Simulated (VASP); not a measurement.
# CaC2 (Immm) in VASP: relaxation of cell and atoms with r2SCAN

Aim: the relaxation of cell and atoms of CaC2 with r2SCAN.

Program: VASP 6.6.1. These are calculated values, not measurements. Logs are shortened: lines on timing, memory, paths and dates and some standing lists are left out, and cuts for length are marked.

### 1 The cell of the first run

It takes space group Immm (No. 71, orthorhombic). The conventional cell has a = 3.778 Å, b = 4.873 Å, c = 5.331 Å, α = 90.00°, β = 90.00°, γ = 90.00°. Ca (site symmetry mmm) has 12 C at 2.62 to 3.60 Å within 3.6 Å. C (site symmetry m2m) has 1 C at 1.25 Å within 1.7 Å.

### 2 Relaxation of cell and atoms, r2SCAN

POSCAR

```
CaC2
1.0
   -1.8890611701      2.4367086963      2.6653377419
    1.8890611701     -2.4367086963      2.6653377419
    1.8890611701      2.4367086963     -2.6653377419
Ca C
1 2
Direct
    0.0000000000      0.0000000000      0.0000000000
    0.3719247988      0.5000000000      0.8719247988
    0.6280752012      0.5000000000      0.1280752012
```

INCAR.step1

```
PREC     = Accurate       # precision mode
ENCUT    = 600            # plane-wave cutoff, eV
ISMEAR   = 0              # smearing method
SIGMA    = 0.02           # smearing width, eV
LREAL    = False          # projectors in reciprocal space
LASPH    = True           # aspherical terms in the spheres
NELM     = 100            # most SCF steps
GGA      = PE             # functional
ALGO     = Normal         # electronic algorithm
EDIFF    = 1E-4           # SCF threshold, eV
LWAVE    = True           # write WAVECAR
LCHARG   = False          # write CHGCAR
```

INCAR.step2

```
PREC     = Accurate       # precision mode
ENCUT    = 600            # plane-wave cutoff, eV
EDIFF    = 1E-7           # SCF threshold, eV
ISMEAR   = 0              # smearing method
SIGMA    = 0.02           # smearing width, eV
LREAL    = False          # projectors in reciprocal space
LASPH    = True           # aspherical terms in the spheres
NELM     = 100            # most SCF steps
ALGO     = Normal         # electronic algorithm
ISIF     = 3              # what is computed and relaxed
LWAVE    = False          # write WAVECAR
LCHARG   = False          # write CHGCAR
METAGGA  = R2SCAN         # meta-GGA
LMIXTAU  = True         
IBRION   = 2              # ionic algorithm
NSW      = 100            # ionic steps
EDIFFG   = -0.005         # ionic threshold
ISTART   = 1
```

KPOINTS

```
Automatic mesh
0
Gamma
  8 8 8
```

Potentials or basis: VASP PAW PBE potentials, release 64 (Ca_sv, C).

Command:

```
cat potpaw_PBE.64/Ca_sv/POTCAR potpaw_PBE.64/C/POTCAR > POTCAR
cp INCAR.step1 INCAR
mpirun -np 1 vasp_std > vasp.out
cp INCAR.step2 INCAR
mpirun -np 1 vasp_std > vasp.out
```

OUTCAR:

```text
PREC = Accurate
   ENCUT = 600
   EDIFF = 1E-7
   ISMEAR = 0
   LREAL = False
   LASPH = True
   NELM = 100
   ISIF = 3
   METAGGA = R2SCAN
   IBRION = 2
   NSW = 100
   EDIFFG = -0.005
   ISTART = 1

 ion  position               nearest neighbor table
   1  0.000  0.000  0.000-   2 2.62   3 2.62   2 2.62   3 2.62
   2  0.372  0.500  0.872-   3 1.25   1 2.62   1 2.62
   3  0.628  0.500  0.128-   2 1.25   1 2.62   1 2.62

  LATTYP: Found a body centered orthorhombic cell.
 ALAT       =     3.7781223402
 B/A-ratio  =     1.2899046018
 C/A-ratio  =     1.4109324696

  Lattice vectors:

 A1 = (  -1.8890611701,   2.4367086963,   2.6653377419)
 A2 = (   1.8890611701,  -2.4367086963,   2.6653377419)
 A3 = (   1.8890611701,   2.4367086963,  -2.6653377419)

Analysis of symmetry for initial positions (statically):
=====================================================================
 Subroutine PRICEL returns:
 Original cell was already a primitive cell.

 Routine SETGRP: Setting up the symmetry group for a
 body centered orthorhombic supercell.

 Subroutine GETGRP returns: Found  8 space group operations
 (whereof  8 operations were pure point group operations)
 out of a pool of  8 trial point group operations.

The static configuration has the point symmetry D_2h.

Analysis of symmetry for dynamics (positions and initial velocities):
=====================================================================
 Subroutine PRICEL returns:
 Original cell was already a primitive cell.

 Routine SETGRP: Setting up the symmetry group for a
 body centered orthorhombic supercell.

 Subroutine GETGRP returns: Found  8 space group operations
 (whereof  8 operations were pure point group operations)
 out of a pool of  8 trial point group operations.

The dynamic configuration has the point symmetry D_2h.

 Subroutine INISYM returns: Found  8 space group operations
 (whereof  8 operations are pure point group operations),
 and found     1 'primitive' translations

----------------------------------------------------------------------------------------

                                     Primitive cell

  volume of cell :      49.0752

  direct lattice vectors                    reciprocal lattice vectors
    -1.889061170  2.436708696  2.665337742     0.000000000  0.205194819  0.187593487
     1.889061170 -2.436708696  2.665337742     0.264681741  0.000000000  0.187593487
     1.889061170  2.436708696 -2.665337742     0.264681741  0.205194819  0.000000000

  length of vectors
     4.075552313  4.075552313  4.075552313     0.278021995  0.324419081  0.334904969

  position of ions in fractional coordinates (direct lattice)
     0.000000000  0.000000000  0.000000000
     0.371924799  0.500000000  0.871924799
     0.628075201  0.500000000  0.128075201

  ion indices of the primitive-cell ions
   primitive index   ion index
                 1           1
                 2           2
                 3           3

----------------------------------------------------------------------------------------

 KPOINTS: Automatic mesh

Automatic generation of k-mesh.
 Grid dimensions read from file:
 generate k-points for:    8    8    8

 Generating k-lattice:

  Cartesian coordinates                     Fractional coordinates (reciprocal lattice)
     0.000000000  0.025649352  0.023449186     0.125000000  0.000000000  0.000000000
     0.033085218  0.000000000  0.023449186     0.000000000  0.125000000  0.000000000
     0.033085218  0.025649352  0.000000000     0.000000000  0.000000000  0.125000000

  Length of vectors
     0.034752749  0.040552385  0.041863121

  Shift w.r.t. Gamma in fractional coordinates (k-lattice)
     0.000000000  0.000000000  0.000000000

 Subroutine IBZKPT returns following result:
 ===========================================

 Found     95 irreducible k-points:

 Following reciprocal coordinates:
            Coordinates               Weight
  0.000000  0.000000  0.000000      1.000000
  0.125000  0.000000  0.000000      4.000000
  0.250000  0.000000  0.000000      4.000000
  0.375000  0.000000  0.000000      4.000000
  0.500000  0.000000  0.000000      2.000000
  0.000000  0.125000 -0.000000      4.000000
[... 16 lines left out ...]
  0.125000  0.375000 -0.000000      8.000000
  0.250000  0.375000 -0.000000      8.000000
 [... further k-points ...]
   k-points           NKPTS =     95   k-points in BZ     NKDIM =     95   number of bands    NBANDS=     13
   number of dos      NEDOS =    301   number of ions     NIONS =      3
   total plane-waves  NPLWV =  46656
   dimension x,y,z NGX =    36 NGY =   36 NGZ =   36
   dimension x,y,z NGXF=    72 NGYF=   72 NGZF=   72
   ions per type =               1   2
   NGX,Y,Z   is equivalent  to a cutoff of  14.68, 14.68, 14.68 a.u.
   NGXF,Y,Z  is equivalent  to a cutoff of  29.37, 29.37, 29.37 a.u.
 SYSTEM =  unknown system
   PREC   = accura    normal or accurate (medium, high low for compatibility)
   ISTART =      1    job   : 0-new  1-cont  2-samecut
   ICHARG =      0    charge: 1-file 2-atom 10-const
   ISPIN  =      1    spin polarized calculation?
   LNONCOLLINEAR =      F non collinear calculations
   LSORBIT =      F    spin-orbit coupling
   LASPH  =      T    aspherical Exc in radial PAW
   ENCUT  =  600.0 eV  44.10 Ry    6.64 a.u.   8.14  8.14  8.14*2*pi/ulx,y,z
   NELM   =    100;   NELMIN=  2; NELMDL=  0     # of ELM steps
   EDIFF  = 0.1E-06   stopping-criterion for ELM
   LREAL  =      F    real-space projection
   EDIFFG = -.5E-02   stopping-criterion for IOM
   NSW    =    100    number of steps for IOM
   IBRION =      2    ionic relax: 0-MD 1-quasi-New 2-CG
   NFREE  =      1    steps in history (QN), initial steepest desc. (CG)
   ISIF   =      3    stress and relaxation
   ISYM   =      2    0-nonsym 1-usesym 2-fastsym
   POTIM  = 0.5000    time-step for ionic-motion
   TEBEG  =    0.0;   TEEND  =   0.0 temperature during run
   PSTRESS=    0.0 pullay stress
   NELECT =      18.0000    total number of electrons
   NUPDOWN=      -1.0000    fix difference up-down
   EMIN   =  10.00;   EMAX   =-10.00  energy-range for DOS
   EFERMI =   0.00;   METHOD = LEGACY
   ISMEAR =     0;   SIGMA  =   0.02  broadening in eV -4-tet -1-fermi 0-gaus
   EFERMI_NEDOS =   21; number of points for ismear=-14 and -15
   IALGO  =     38    algorithm
   IMIX   =      4    mixing-type and parameters
     AMIX     =   0.40;   BMIX     =  1.00
     AMIX_MAG =   1.60;   BMIX_MAG =  1.00
  volume/ion in A,a.u.               =      16.36       110.39
  Fermi-wavevector in a.u.,A,eV,Ry     =   1.171867  2.214508 18.684508  1.373273
  Thomas-Fermi vector in A             =   2.308304
   LORBIT       =      0    0 simple, 1 ext, 2 COOP (PROOUT), +10 PAW based schemes
   METAGGA = R2SCAN    functional components
   LHFCALC =     F    Hartree Fock is set to
   AEXX    =    0.0000 exact exchange contribution
   IVDW    =     0    specifies the selected vdW correction
   LEPSILON=     F    determine dielectric tensor
   LRPA    =     F    only Hartree local field effects (RPA)
 conjugate gradient relaxation of ions
 non-spin polarized calculation
 Gauss-broadening in eV      SIGMA  =   0.02
  energy-cutoff  :      600.00
  volume of cell :       49.08
 maximum number of plane-waves:      1659
 NGX is ok and might be reduce to    36
   NGX = 17   NGY = 17   NGZ = 17

--------------------------------------- Ionic step        1  -------------------------------------------

 number of electron      18.0000001 magnetization

 Free energy of the ion-electron system (eV)
  ---------------------------------------------------
  ext. energy  EPLUGINS =         0.00000000
  ---------------------------------------------------
  free energy    TOTEN  =       -27.31970455 eV

  energy without entropy =      -27.31970455  energy(sigma->0) =      -27.31970455

------------------------ aborting loop because EDIFF is reached ----------------------------------------

  FORCE on cell =-STRESS in cart. coord.  units (eV):
  Direction    XX          YY          ZZ          XY          YZ          ZX
  --------------------------------------------------------------------------------------
  -------------------------------------------------------------------------------------
  Total        0.0558994      0.2755505      0.0587281      0.0000000      0.0000000      0.0000000
  in kB        1.8249699      8.9960087      1.9173198      0.0000000      0.0000000      0.0000000
  external PRESSURE =       4.2460995 kB  Pullay stress =       0.0000000 kB
[... 170 lines left out ...]
  energy  without entropy=      -27.3200146049  energy(sigma->0) =      -27.32001460

--------------------------------------- Ionic step        6  -------------------------------------------

 number of electron      18.0000001 magnetization

 Free energy of the ion-electron system (eV)
  ---------------------------------------------------
  ext. energy  EPLUGINS =         0.00000000
  ---------------------------------------------------
  free energy    TOTEN  =       -27.32002106 eV

  energy without entropy =      -27.32002106  energy(sigma->0) =      -27.32002106

 E-fermi :   0.7547     XC(G=0):  -9.7675

 val. band max:        0.6094770646   @ k =   0.2500  -0.2500   0.2500
 cond. band min:       3.3863721029   @ k =   0.0000   0.0000   0.0000
 fundamental gap:      2.7768950384
 Fermi energy:         0.7547050984

 k-point     1 :       0.0000    0.0000    0.0000
  band No.  band energies     occupation
      1     -39.4694      2.00000
      2     -19.6082      2.00000
      3     -19.5994      2.00000
      4     -19.4888      2.00000
      5     -12.4626      2.00000
      6      -1.9272      2.00000
      7      -1.5808      2.00000
      8       0.1599      2.00000
      9       0.4107      2.00000
     10       3.3864      0.00000
     11       4.7058      0.00000
     12       6.8664      0.00000
     13       7.1531      0.00000
[... 353 lines left out ...]
 k-point    24 :       0.2500    0.3750   -0.0000
  band No.  band energies     occupation
      1     -39.4557      2.00000
      2     -19.6845      2.00000
      3     -19.6395      2.00000
      4     -19.5917      2.00000
      5     -12.0210      2.00000
      6      -3.0646      2.00000
      7      -1.6807      2.00000
      8      -0.7579      2.00000
      9       0.0066      2.00000
     10       5.2015      0.00000
     11       6.3576      0.00000
     12       7.9765      0.00000
     13       8.3770      0.00000

 [... further k-points ...]

------------------------ aborting loop because EDIFF is reached ----------------------------------------

  FORCE on cell =-STRESS in cart. coord.  units (eV):
  Direction    XX          YY          ZZ          XY          YZ          ZX
  --------------------------------------------------------------------------------------
  -------------------------------------------------------------------------------------
  Total        0.0027404     -0.0145804      0.0009183      0.0000000      0.0000000      0.0000000
  in kB        0.0891524     -0.4743322      0.0298735      0.0000000      0.0000000      0.0000000
  external PRESSURE =      -0.1184354 kB  Pullay stress =       0.0000000 kB
[... 18 lines left out ...]
  FREE ENERGIE OF THE ION-ELECTRON SYSTEM (eV)
  ---------------------------------------------------
  free  energy   TOTEN  =       -27.3200210555 eV

  energy  without entropy=      -27.3200210555  energy(sigma->0) =      -27.32002106

 reached required accuracy - stopping structural energy minimisation
```

Wall time 9 min (1 thread of Intel Xeon 6975P-C (Granite Rapids), shared host); peak memory 0.28 GiB.

Results:

| Quantity | Value |
| --- | --- |
| Free energy | -27.3200 eV |
| Relaxed volume | 16.42 Å³/atom |
| Relaxed cell | a = 4.080 Å, b = 4.080 Å, c = 4.080 Å, α = 124.77°, β = 106.57°, γ = 98.31° |
| Space group after relaxing (to 0.1 Å) | Immm (No. 71) |
| Energy gained by relaxing | 0.1 meV/atom |
| Ionic steps | 6 |
| Pressure after relaxing | 0.0 GPa |
| Band gap on the k mesh | 2.78 eV (least direct gap 2.98 eV) |

Forces in eV/Å, atoms in the order of the input:
```
Ca   0.000  0.000  0.000
C    0.000 -0.002  0.000
C    0.000  0.002  0.000
```

The path:
```tsv
step	energy change (eV)	largest force (eV/Å)	pressure (GPa)	volume (Å³)
1	0.0000	0.1884	0.42	49.08
2	0.0173	1.6165	-2.11	49.38
3	-0.0002	0.0163	0.14	49.11
4	-0.0002	0.0118	0.15	49.11
5	-0.0003	0.0023	0.04	49.20
6	-0.0003	0.0023	-0.01	49.25
```

Final structure:
```
Ca C
1.0
    -1.89147    2.43924    2.66861
     1.89147   -2.43924    2.66861
     1.89147    2.43924   -2.66861
Ca C
1 2
Cartesian
  0.0000 0.0000 0.0000
  1.8915 1.8138 0.0000
  0.0000 0.6254 2.6686
```

Caveat: the PAW data sets were made with another functional, which shifts forces and pressure a little. A k mesh can miss the band edges.
